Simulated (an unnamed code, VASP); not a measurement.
# Ni2P2O7: VASP beside the unnamed code, part 2 of 3

Aim: how closely do two programs agree when they are given the same cell, functional and k mesh? The cell is taken from a series of runs on this material, whose earlier steps may have relaxed, scaled, displaced or heated it; both programs get it as it stands.

VASP 6.6.1 and the unnamed code.

So far: The starting structure; the unnamed code: single point, PBE.

### 3. VASP: single point, PBE

Level of this step: PBE, spin-polarised from a ferromagnetic start; plane waves and PAW (Ni, P, O) (VASP).

The same cell, functional, mesh and smearing now go to VASP, with its own data sets.

Lines of VASP's logs that name or quote its potential files are left out.

INCAR reads:

```
SYSTEM = Ni2P2O7
PREC = Accurate
ENCUT = 520
EDIFF = 1E-06
NELM = 200
ISMEAR = -1
SIGMA = 0.01
LREAL = .FALSE.
ALGO = Normal
GGA = PE
NBANDS = 55
ISPIN = 2
MAGMOM = 1.61 1.61 0.01 0.01 0.08 0.08 0.08 0.08 0.09 0.09 0.01
LASPH = .TRUE.
LMAXMIX = 4
LORBIT = 11
LWAVE = .FALSE.
LCHARG = .FALSE.
ISIF = 2
GGA_COMPAT = .FALSE.
KPAR = 2
```

POSCAR reads:

```
Ni2P2O7
1.0
    3.2002953073     -4.1085750438      0.0000000000
    3.2002953073      4.1085750438      0.0000000000
   -0.9767453867      0.0000000000      4.3423615933
Ni P O
2 2 7
Direct
    0.6866818500      0.3133181500      0.5000000000
    0.3133181500      0.6866818500      0.5000000000
    0.2209020300      0.2209020300      0.9078606000
    0.7790979700      0.7790979700      0.0921394000
    0.0755552800      0.3845006350      0.7225943100
    0.6154993650      0.9244447200      0.2774056900
    0.9244447200      0.6154993650      0.2774056900
    0.3845006350      0.0755552800      0.7225943100
    0.3799251700      0.3799251700      0.2175597400
    0.6200748300      0.6200748300      0.7824402600
    0.0000000000      0.0000000000      0.0000000000
```

KPOINTS reads:

```
Automatic mesh
0
Gamma
3 3 4
0 0 0
```

Potentials, in the order of the species: Ni, P and O (PBE family, release 64).

Run with:

```
$ mpirun -np 2 vasp_std
```

Numbers of over 12 decimals in the logs are rounded to 6 here.

Log:

```text
[banner, memory and clock lines left out]
running    2 mpi-ranks, on    1 nodes
 distrk:  each k-point on    1 cores,    2 groups
 distr:  one band on    1 cores,    1 groups

 POSCAR found type information on POSCAR NiP O
 POSCAR found :  3 types and      11 ions
 LDA part: xc-table for (Slater+PW92), standard interpolation
 POSCAR, INCAR and KPOINTS ok, starting setup
 FFT: planning ... GRIDC
 FFT: planning ... GRID_SOFT
 FFT: planning ... GRID
 WAVECAR not read
 entering main loop
       N       E                     dE             d eps       ncg     rms          rms(c)
DAV:   1     0.761054169469E+03    0.76105E+03   -0.32899E+04  3080   0.143E+03
DAV:   2     0.143406850995E+02   -0.74671E+03   -0.68181E+03  3196   0.395E+02
DAV:   3    -0.827883773695E+02   -0.97129E+02   -0.93585E+02  3601   0.154E+02
DAV:   4    -0.859831466124E+02   -0.31948E+01   -0.31568E+01  3872   0.289E+01
DAV:   5    -0.860490528612E+02   -0.65906E-01   -0.65824E-01  3713   0.436E+00    0.382E+01
DAV:   6    -0.742344723072E+02    0.11815E+02   -0.50277E+01  4300   0.582E+01    0.284E+01
DAV:   7    -0.741295782310E+02    0.10489E+00   -0.80833E+00  3957   0.466E+01    0.128E+01
DAV:   8    -0.742907527739E+02   -0.16117E+00   -0.10622E+00  4209   0.642E+00    0.737E+00
DAV:   9    -0.742722858330E+02    0.18467E-01   -0.68646E-02  4573   0.462E+00    0.236E+00
DAV:  10    -0.742799433019E+02   -0.76575E-02   -0.46320E-02  3916   0.166E+00    0.512E-01
DAV:  11    -0.742803241059E+02   -0.38080E-03   -0.50316E-03  4220   0.117E+00    0.269E-01
DAV:  12    -0.742806973698E+02   -0.37326E-03   -0.17270E-03  4036   0.361E-01    0.125E-01
DAV:  13    -0.742808352521E+02   -0.13788E-03   -0.22405E-04  4164   0.123E-01    0.483E-02
DAV:  14    -0.742808592842E+02   -0.24032E-04   -0.41435E-05  3588   0.470E-02    0.176E-02
DAV:  15    -0.742808687726E+02   -0.94884E-05   -0.14310E-05  3635   0.247E-02    0.767E-03
DAV:  16    -0.742808695718E+02   -0.79917E-06   -0.12030E-06  2993   0.988E-03
   1 F= -.74280870E+02 E0= -.74280870E+02  d E =-.171598E-13  mag=     4.0000
```

Parts of OUTCAR (step 3):

```text
ion  position               nearest neighbor table
   1  0.687  0.313  0.500-   9 2.02  10 2.02   5 2.05   6 2.05   7 2.19   8 2.19   2 3.07
   2  0.313  0.687  0.500-   9 2.02  10 2.02   7 2.05   8 2.05   5 2.19   6 2.19   1 3.07
   3  0.221  0.221  0.908-   5 1.52   8 1.52   9 1.52  11 1.56
   4  0.779  0.779  0.092-   6 1.52   7 1.52  10 1.52  11 1.56
   5  0.076  0.385  0.723-   3 1.52   1 2.05   2 2.19
   6  0.615  0.924  0.277-   4 1.52   1 2.05   2 2.19
   7  0.924  0.615  0.277-   4 1.52   2 2.05   1 2.19
   8  0.385  0.076  0.723-   3 1.52   2 2.05   1 2.19
   9  0.380  0.380  0.218-   3 1.52   2 2.02   1 2.02
  10  0.620  0.620  0.782-   4 1.52   2 2.02   1 2.02
  11  0.000  0.000  0.000-   3 1.56   4 1.56

  LATTYP: Found a base centered monoclinic cell.
 ALAT       =     6.4005906146
 B/A-ratio  =     1.2838112266
 C/A-ratio  =     0.6953823695
 COS(beta)  =    -0.2194510397

 Subroutine GETGRP returns: Found  4 space group operations
 (whereof  4 operations were pure point group operations)

The static configuration has the point symmetry C_2h.

 Found     14 irreducible k-points:

   k-points           NKPTS =     14   k-points in BZ     NKDIM =     14   number of bands    NBANDS=     55

   dimension x,y,z NGX =    40 NGY =   40 NGZ =   36
   dimension x,y,z NGXF=    80 NGYF=   80 NGZF=   72

   ENCUT  =  520.0 eV  38.22 Ry    6.18 a.u.   9.68  9.68  8.28*2*pi/ulx,y,z

   NELECT =      72.0000    total number of electrons

 k-points in reciprocal lattice and weights: Automatic mesh
   0.00000000  0.00000000  0.00000000       0.028
   0.33333333  0.00000000 -0.00000000       0.111
   0.33333333  0.33333333 -0.00000000       0.056
  -0.33333333  0.33333333  0.00000000       0.056
   0.00000000  0.00000000  0.25000000       0.056
   0.33333333  0.00000000  0.25000000       0.111
  -0.33333333 -0.00000000  0.25000000       0.111
   0.33333333  0.33333333  0.25000000       0.056
  -0.33333333  0.33333333  0.25000000       0.111
[...]
0.33333333  0.33333333  0.50000000       0.056
  -0.33333333  0.33333333  0.50000000       0.056

 average (electrostatic) potential at core
       1 -86.6509       2 -86.6509       3 -85.6836       4 -85.6836       5 -70.4460
       6 -70.4460       7 -70.4460       8 -70.4460       9 -70.6441      10 -70.6441
      11 -71.9367

 E-fermi :   4.9233

 spin component 1
 k-point     1 :       0.0000    0.0000    0.0000
  band No.  band energies     occupation
    ...
     34       3.4254      1.00000
     35       3.6616      1.00000
     36       3.6870      1.00000
     37       3.7824      1.00000
     38       4.1101      1.00000
     39       8.7072      0.00000
     40      12.3417      0.00000
     41      12.3540      0.00000
     42      12.3614      0.00000
     43      12.7331      0.00000
    ...

 k-point     2 :       0.3333    0.0000   -0.0000
  band No.  band energies     occupation
    ...
     34       3.4669      1.00000
     35       3.6033      1.00000
     36       3.7898      1.00000
     37       3.9474      1.00000
     38       4.2188      1.00000
     39       9.9374      0.00000
     40      11.7400      0.00000
     41      11.8768      0.00000
     42      12.4292      0.00000
     43      12.9571      0.00000
    ...

 k-point     3 :       0.3333    0.3333   -0.0000
  band No.  band energies     occupation
    ...
     34       3.6140      1.00000
     35       3.6455      1.00000
     36       3.7992      1.00000
     37       4.0479      1.00000
     38       4.4177      1.00000
     39      10.8151      0.00000
     40      11.7102      0.00000
     41      12.0306      0.00000
     42      12.1566      0.00000
     43      12.4655      0.00000
    ...

 k-point     4 :      -0.3333    0.3333    0.0000
  band No.  band energies     occupation
    ...
     34       3.6216      1.00000
     35       3.6507      1.00000
     36       4.0987      1.00000
     37       4.1166      1.00000
     38       4.1242      1.00000
     39      10.3983      0.00000
     40      11.4574      0.00000
     41      12.3428      0.00000
     42      12.4013      0.00000
     43      13.0187      0.00000
    ...

 k-point     5 :       0.0000    0.0000    0.2500
  band No.  band energies     occupation
    ...
     34       3.5715      1.00000
     35       3.6881      1.00000
     36       3.7045      1.00000
     37       3.7514      1.00000
     38       4.3969      1.00000
     39       9.6128      0.00000
     40      12.1231      0.00000
     41      12.1405      0.00000
     42      12.5064      0.00000
     43      13.1650      0.00000
    ...

 k-point     6 :       0.3333    0.0000    0.2500
  band No.  band energies     occupation
    ...
     34       3.4861      1.00000
     35       3.6634      1.00000
     36       3.7399      1.00000
     37       4.1294      1.00000
     38       4.3932      1.00000
     39      10.7421      0.00000
     40      11.5672      0.00000
     41      12.2302      0.00000
     42      12.5622      0.00000
     43      12.6917      0.00000
    ...

  Total        4.8883923      5.6780826      5.3671118      0.0000000      0.0000000      0.3366266
  in kB       68.5866164     79.6663705     75.3032929      0.0000000      0.0000000      4.7230410
  external PRESSURE =      74.5187599 kB  Pullay stress =       0.0000000 kB

  energy-cutoff  :      520.00
  volume of cell :      114.19
      direct lattice vectors                 reciprocal lattice vectors
     3.200295307 -4.108575044  0.000000000     0.156235582 -0.121696694  0.035142717
     3.200295307  4.108575044  0.000000000     0.156235582  0.121696694  0.035142717
    -0.976745387  0.000000000  4.342361593     0.000000000  0.000000000  0.230289435

 POSITION                                       TOTAL-FORCE (eV/Angst)
 -----------------------------------------------------------------------------------
      2.71192     -1.53399      2.17118        -0.000000      0.028687     -0.000000
      2.71192      1.53399      2.17118        -0.000000     -0.028687      0.000000
      0.52715      0.00000      3.94226        -0.035470      0.000000     -0.116670
      4.89669      0.00000      0.40010         0.035470      0.000000      0.116670
      0.76652      1.26933      3.13777         0.096256      0.539529     -0.251955
      4.65732      1.26933      1.20460        -0.096256      0.539529      0.251955
      4.65732     -1.26933      1.20460        -0.096256     -0.539529      0.251955
      0.76652     -1.26933      3.13777         0.096256     -0.539529     -0.251955
      2.21925      0.00000      0.94472         0.314632      0.000000      0.569955
      3.20460      0.00000      3.39764        -0.314632      0.000000     -0.569955
      0.00000      0.00000      0.00000        -0.000000      0.000000      0.000000
 -----------------------------------------------------------------------------------
    total drift:                                0.000000      0.000000      0.000000

  FREE ENERGIE OF THE ION-ELECTRON SYSTEM (eV)
  ---------------------------------------------------
  free  energy   TOTEN  =       -74.2808695718 eV

  energy  without entropy=      -74.2808695718  energy(sigma->0) =      -74.28086957

 total charge
# of ion       s       p       d       tot
------------------------------------------
    1        0.298   0.373   8.142   8.813
    2        0.298   0.373   8.142   8.813
    3        0.913   1.526   0.000   2.438
    4        0.913   1.526   0.000   2.438
    5        1.564   3.595   0.000   5.159
    6        1.564   3.595   0.000   5.159
    7        1.564   3.595   0.000   5.159
    8        1.564   3.595   0.000   5.159
    9        1.562   3.628   0.000   5.190
   10        1.562   3.628   0.000   5.190
   11        1.548   3.786   0.000   5.333
--------------------------------------------------
tot         13.346  29.220  16.285  58.851

 magnetization (x)
# of ion       s       p       d       tot
------------------------------------------
    1        0.004   0.003   1.639   1.646
    2        0.004   0.003   1.639   1.646
    3        0.003   0.010   0.000   0.013
    4        0.003   0.010   0.000   0.013
    5        0.010   0.077   0.000   0.087
    6        0.010   0.077   0.000   0.087
    7        0.010   0.077   0.000   0.087
    8        0.010   0.077   0.000   0.087
    9        0.013   0.087   0.000   0.100
   10        0.013   0.087   0.000   0.100
   11        0.001   0.014   0.000   0.015
--------------------------------------------------
tot          0.083   0.523   3.277   3.883

[... 6 further parts left out ...]
```

The magnetic state follows from one typed start and may not be the lowest.

### 4. Side by side

Known differences besides the potentials themselves: VASP starts from the moments at which the unnamed code ended; the data sets hold 88 valence electrons in the unnamed code (on its PAW soft_1 files) and 72 in VASP; the cutoff is 420 eV in the unnamed code and 520 eV in VASP; site moments are counted in spheres of each program's own size. Total energies have different zeros and are not compared.

The two programs side by side:

| quantity | unnamed code | VASP | difference |
| --- | --- | --- | --- |
| gap on the k mesh (eV) | 1.129 | 1.070 | +0.059 |
| total moment (μB) | 4.00 | 4.00 | 0.00 |
| moment on Ni1 (μB) | 1.61 | 1.65 | -0.03 |
| moment on Ni2 (μB) | 1.61 | 1.65 | -0.03 |
| moment on O10 (μB) | 0.09 | 0.10 | -0.01 |
| moment on O9 (μB) | 0.09 | 0.10 | -0.01 |
| moment on O7 (μB) | 0.08 | 0.09 | -0.01 |
| moment on O8 (μB) | 0.08 | 0.09 | -0.01 |
| moment on O6 (μB) | 0.08 | 0.09 | -0.01 |
| moment on O5 (μB) | 0.08 | 0.09 | -0.01 |

Forces on 8 of the 11 atoms, those with the largest forces and the largest differences (eV/Å; atoms numbered as in POSCAR):

| atom | unnamed code x, y, z | VASP x, y, z |
| --- | --- | --- |
| P3 | 0.040, 0.000, -0.160 | -0.035, 0.000, -0.117 |
| P4 | -0.040, 0.000, 0.160 | 0.035, 0.000, 0.117 |
| O5 | 0.109, 0.598, -0.285 | 0.096, 0.540, -0.252 |
| O6 | -0.109, 0.598, 0.285 | -0.096, 0.540, 0.252 |
| O7 | -0.109, -0.598, 0.285 | -0.096, -0.540, 0.252 |
| O8 | 0.109, -0.598, -0.285 | 0.096, -0.540, -0.252 |
| O9 | 0.350, 0.000, 0.645 | 0.315, 0.000, 0.570 |
| O10 | -0.350, 0.000, -0.645 | -0.315, 0.000, -0.570 |

The forces differ by 38 meV/Å r.m.s., which is 14.3 % of the r.m.s. force of 0.266 eV/Å (both taken over all components). A gap on the mesh is an upper bound, since the band edges may lie between its points.

### 5. What the set-up changes

Further runs change the set-up of one program: the unnamed code's method, potentials or start, or VASP's data sets, cutoff or form of LDA. The table gives the unnamed code less VASP for each quantity, since a change that brings one quantity closer may part another.

| run | r.m.s. force difference (meV/Å) | gap on the k mesh (eV) | total moment (μB) |
| --- | --- | --- | --- |
| as above | 38 | 0.059 | 0 |
| VASP with the data sets Ni_sv_GW, P and O | 43 | -0.010 | 0 |

### 6. The unnamed code: single point, LDA

With cell and atoms fixed, the geometry can't cause a difference; cores, projectors, grids and the points listed under the comparison can.

The cell is taken from a series of runs on this material, whose earlier steps may have relaxed, scaled, displaced or heated it; both programs get it as it stands.

input.yaml reads:

```yaml
crystal:
  lattice:
    - [3.2002953073, -4.1085750438, 0.0]
    - [3.2002953073, 4.1085750438, 0.0]
    - [-0.9767453867, 0.0, 4.3423615933]
  atoms:
    - { symbol: Ni, position: [0.68668185, 0.31331815, 0.5], spin: 2.0 }
    - { symbol: Ni, position: [0.31331815, 0.68668185, 0.5], spin: 2.0 }
    - { symbol: P, position: [0.22090203, 0.22090203, 0.9078606] }
    - { symbol: P, position: [0.77909797, 0.77909797, 0.0921394] }
    - { symbol: O, position: [0.07555528, 0.384500635, 0.72259431] }
    - { symbol: O, position: [0.615499365, 0.92444472, 0.27740569] }
    - { symbol: O, position: [0.92444472, 0.615499365, 0.27740569] }
    - { symbol: O, position: [0.384500635, 0.07555528, 0.72259431] }
    - { symbol: O, position: [0.37992517, 0.37992517, 0.21755974] }
    - { symbol: O, position: [0.62007483, 0.62007483, 0.78244026] }
    - { symbol: O, position: [0.0, 0.0, 0.0] }
magnetization:
  spin_polarized: true
kpoints:
  mp_grid: { grid: [3, 3, 4] }
scf:
  lower_state_search: "off"
  occupations: { method: fermi_dirac, width: 0.01 }
hamiltonian:
  xc: lda
  pseudopotentials: { kind: paw, paw: { folder: soft_1 }, xc_functional: pbe }
output:
  forces: true
  eigenstates:
    nscf_kmesh: { grid: [3, 3, 4] }
    top_band: c48
    magnetocrystalline_anisotropy:
      directions:
        - [1, 0, 0]
        - [0, 1, 0]
        - [0, 0, 1]
        - [1, 1, 0]
        - [1, 0, 1]
        - [0, 1, 1]
        - [1, 1, 1]
```

Run with:

```
$ dft run input.yaml --threads 4 --pin off --max-ram 9216MiB --backend cpu --events-out ev --progress --plain --runs-dir out
```

Log:

```text
[...]
Crystal: 11 atoms, lattice volume = 114.192 Å³
Basis set: ecut = 420 eV, 2235 PW (Γ)
Bands: 57, of which v1, the nominal top of the filled ones, is band 44 counted from 1 (43 counted from 0)
Symmetry: 4 space group operations
[...]
k-points: 14 of 36
[...]
Starting moments: Σ|m| = 4 μB on 2 of 11 sites
[...]
k-point 0 ↑: bands = [... 40 lower, 6.4600, 6.5646, 6.8056, 6.8681, 6.8842, 7.3031, 11.5591, 15.1307, ... 9 higher]
  k-point 1 ↑: bands = [... 40 lower, 6.7165, 6.7227, 6.7969, 6.8564, 6.9655, 7.5748, 12.4490, 14.9143, ... 9 higher]
  k-point 2 ↑: bands = [... 40 lower, 6.6504, 6.7418, 6.7756, 7.1263, 7.2269, 7.8214, 13.9874, 13.9927, ... 9 higher]
  k-point 13 ↓: bands = [... 40 lower, 7.6993, 7.8336, 8.5073, 8.9036, 8.9306, 8.9528, 13.8746, 14.6277, ... 9 higher]
[key lines of the parts left out:]
SCF converged after 13 iterations
Magnetization: 4.0000 μB (46.0000 up, 42.0000 down)
Free energy (F): -16885.674803 eV
Fermi energy:    8.126579 eV
```

It took 16 s on 4 threads of Arm Neoverse V1, shared host.

### 7. VASP: single point, LDA

The same cell, functional (in two slightly different forms), mesh and smearing now go to VASP, with its own data sets.

Changes to INCAR since step 3:

```diff
@@ -9,6 +9,6 @@
 ALGO = Normal
-GGA = PE
+GGA = PW92
 NBANDS = 55
 ISPIN = 2
-MAGMOM = 1.61 1.61 0.01 0.01 0.08 0.08 0.08 0.08 0.09 0.09 0.01
+MAGMOM = 1.57 1.57 0.01 0.01 0.09 0.09 0.09 0.09 0.1 0.1 0.02
 LASPH = .TRUE.
```

POSCAR is that of step 3.

KPOINTS is that of step 3.

Potentials, in the order of the species: Ni, P and O (LDA family, release 64).

Run with:

```
$ mpirun -np 2 vasp_std
```

Log:

```text
[banner, memory and clock lines left out]
running    2 mpi-ranks, on    1 nodes
[...]
|                                                                             |
|               ----> ADVICE to this user running VASP <----                  |
|                                                                             |
|     You enforced a specific xc type in the INCAR file but a different       |
|     [... a line on the potential file left out ...]
|     I HOPE YOU KNOW WHAT YOU ARE DOING!                                     |
|                                                                             |

 LDA part: xc-table for (Slater(with rela. corr.)+PW92), standard interpolation
 POSCAR, INCAR and KPOINTS ok, starting setup
[...]
entering main loop
       N       E                     dE             d eps       ncg     rms          rms(c)
DAV:   1     0.746997880663E+03    0.74700E+03   -0.32792E+04  3080   0.143E+03
DAV:   2     0.401976164348E+01   -0.74298E+03   -0.67816E+03  3203   0.394E+02
DAV:   3    -0.925228379094E+02   -0.96543E+02   -0.92847E+02  3584   0.154E+02
DAV:   4    -0.957683246952E+02   -0.32455E+01   -0.32063E+01  3856   0.292E+01
[...]
DAV:  13    -0.833282286182E+02   -0.79094E-06   -0.13702E-04  4112   0.716E-02    0.522E-02
DAV:  14    -0.833282298211E+02   -0.12029E-05   -0.39383E-05  4516   0.379E-02    0.215E-02
DAV:  15    -0.833282297350E+02    0.86114E-07   -0.48563E-06  3344   0.304E-02
   1 F= -.83328230E+02 E0= -.83328230E+02  d E =-.829569E-13  mag=     4.0000
```

OUTCAR, selected parts (step 7):

```text
  Total       -4.4038430     -3.7900347     -3.3694435      0.0000000      0.0000000      0.1346693
  in kB      -61.7881437    -53.1761029    -47.2749968      0.0000000      0.0000000      1.8894780
  external PRESSURE =     -54.0797478 kB  Pullay stress =       0.0000000 kB

 POSITION                                       TOTAL-FORCE (eV/Angst)
 -----------------------------------------------------------------------------------
      2.71192     -1.53399      2.17118        -0.000000      0.254647      0.000000
      2.71192      1.53399      2.17118         0.000000     -0.254647      0.000000
      0.52715      0.00000      3.94226        -0.078774      0.000000     -0.117913
      4.89669      0.00000      0.40010         0.078774      0.000000      0.117913
      0.76652      1.26933      3.13777         0.031971      0.345184     -0.235398
      4.65732      1.26933      1.20460        -0.031971      0.345184      0.235398
      4.65732     -1.26933      1.20460        -0.031971     -0.345184      0.235398
      0.76652     -1.26933      3.13777         0.031971     -0.345184     -0.235398
      2.21925      0.00000      0.94472         0.341344      0.000000      0.573874
      3.20460      0.00000      3.39764        -0.341344      0.000000     -0.573874
      0.00000      0.00000      0.00000         0.000000      0.000000      0.000000
 -----------------------------------------------------------------------------------
    total drift:                                0.000000      0.000000      0.000000

  FREE ENERGIE OF THE ION-ELECTRON SYSTEM (eV)
  ---------------------------------------------------
  free  energy   TOTEN  =       -83.3282297350 eV

  energy  without entropy=      -83.3282297350  energy(sigma->0) =      -83.32822973

 magnetization (x)
# of ion       s       p       d       tot
------------------------------------------
    1        0.003   0.003   1.589   1.595
    2        0.003   0.003   1.589   1.595
    3        0.003   0.010   0.000   0.013
    4        0.003   0.010   0.000   0.013
    5        0.011   0.090   0.000   0.102
    6        0.011   0.090   0.000   0.102
    7        0.011   0.090   0.000   0.102
    8        0.011   0.090   0.000   0.102
    9        0.014   0.102   0.000   0.116
   10        0.014   0.102   0.000   0.116
   11        0.001   0.017   0.000   0.018
--------------------------------------------------
tot          0.085   0.608   3.179   3.871

[... 2 parts as in an earlier step ...]

[... 1 further part left out ...]
[key lines of the parts left out:]
E-fermi :   4.7859
```

The run ends at a pressure of -5.41 GPa, with forces up to 0.67 eV/Å.

[end of part 2 of 3]

[Lines on the potential files, build, host, timing and source positions are cut from VASP's logs without a mark.]

[Logs are printed without paths, hosts, clocks, repeated set-up lines and the standing remarks that a program may print on its own settings, such as how far it seeks lower states.]

[Hosts, paths, dates, database ids (printed as entryN), source tags and the programs' standing remarks are cut or masked in the printed files.]

[VASP runs that did not converge can be left out without a line of their own.]
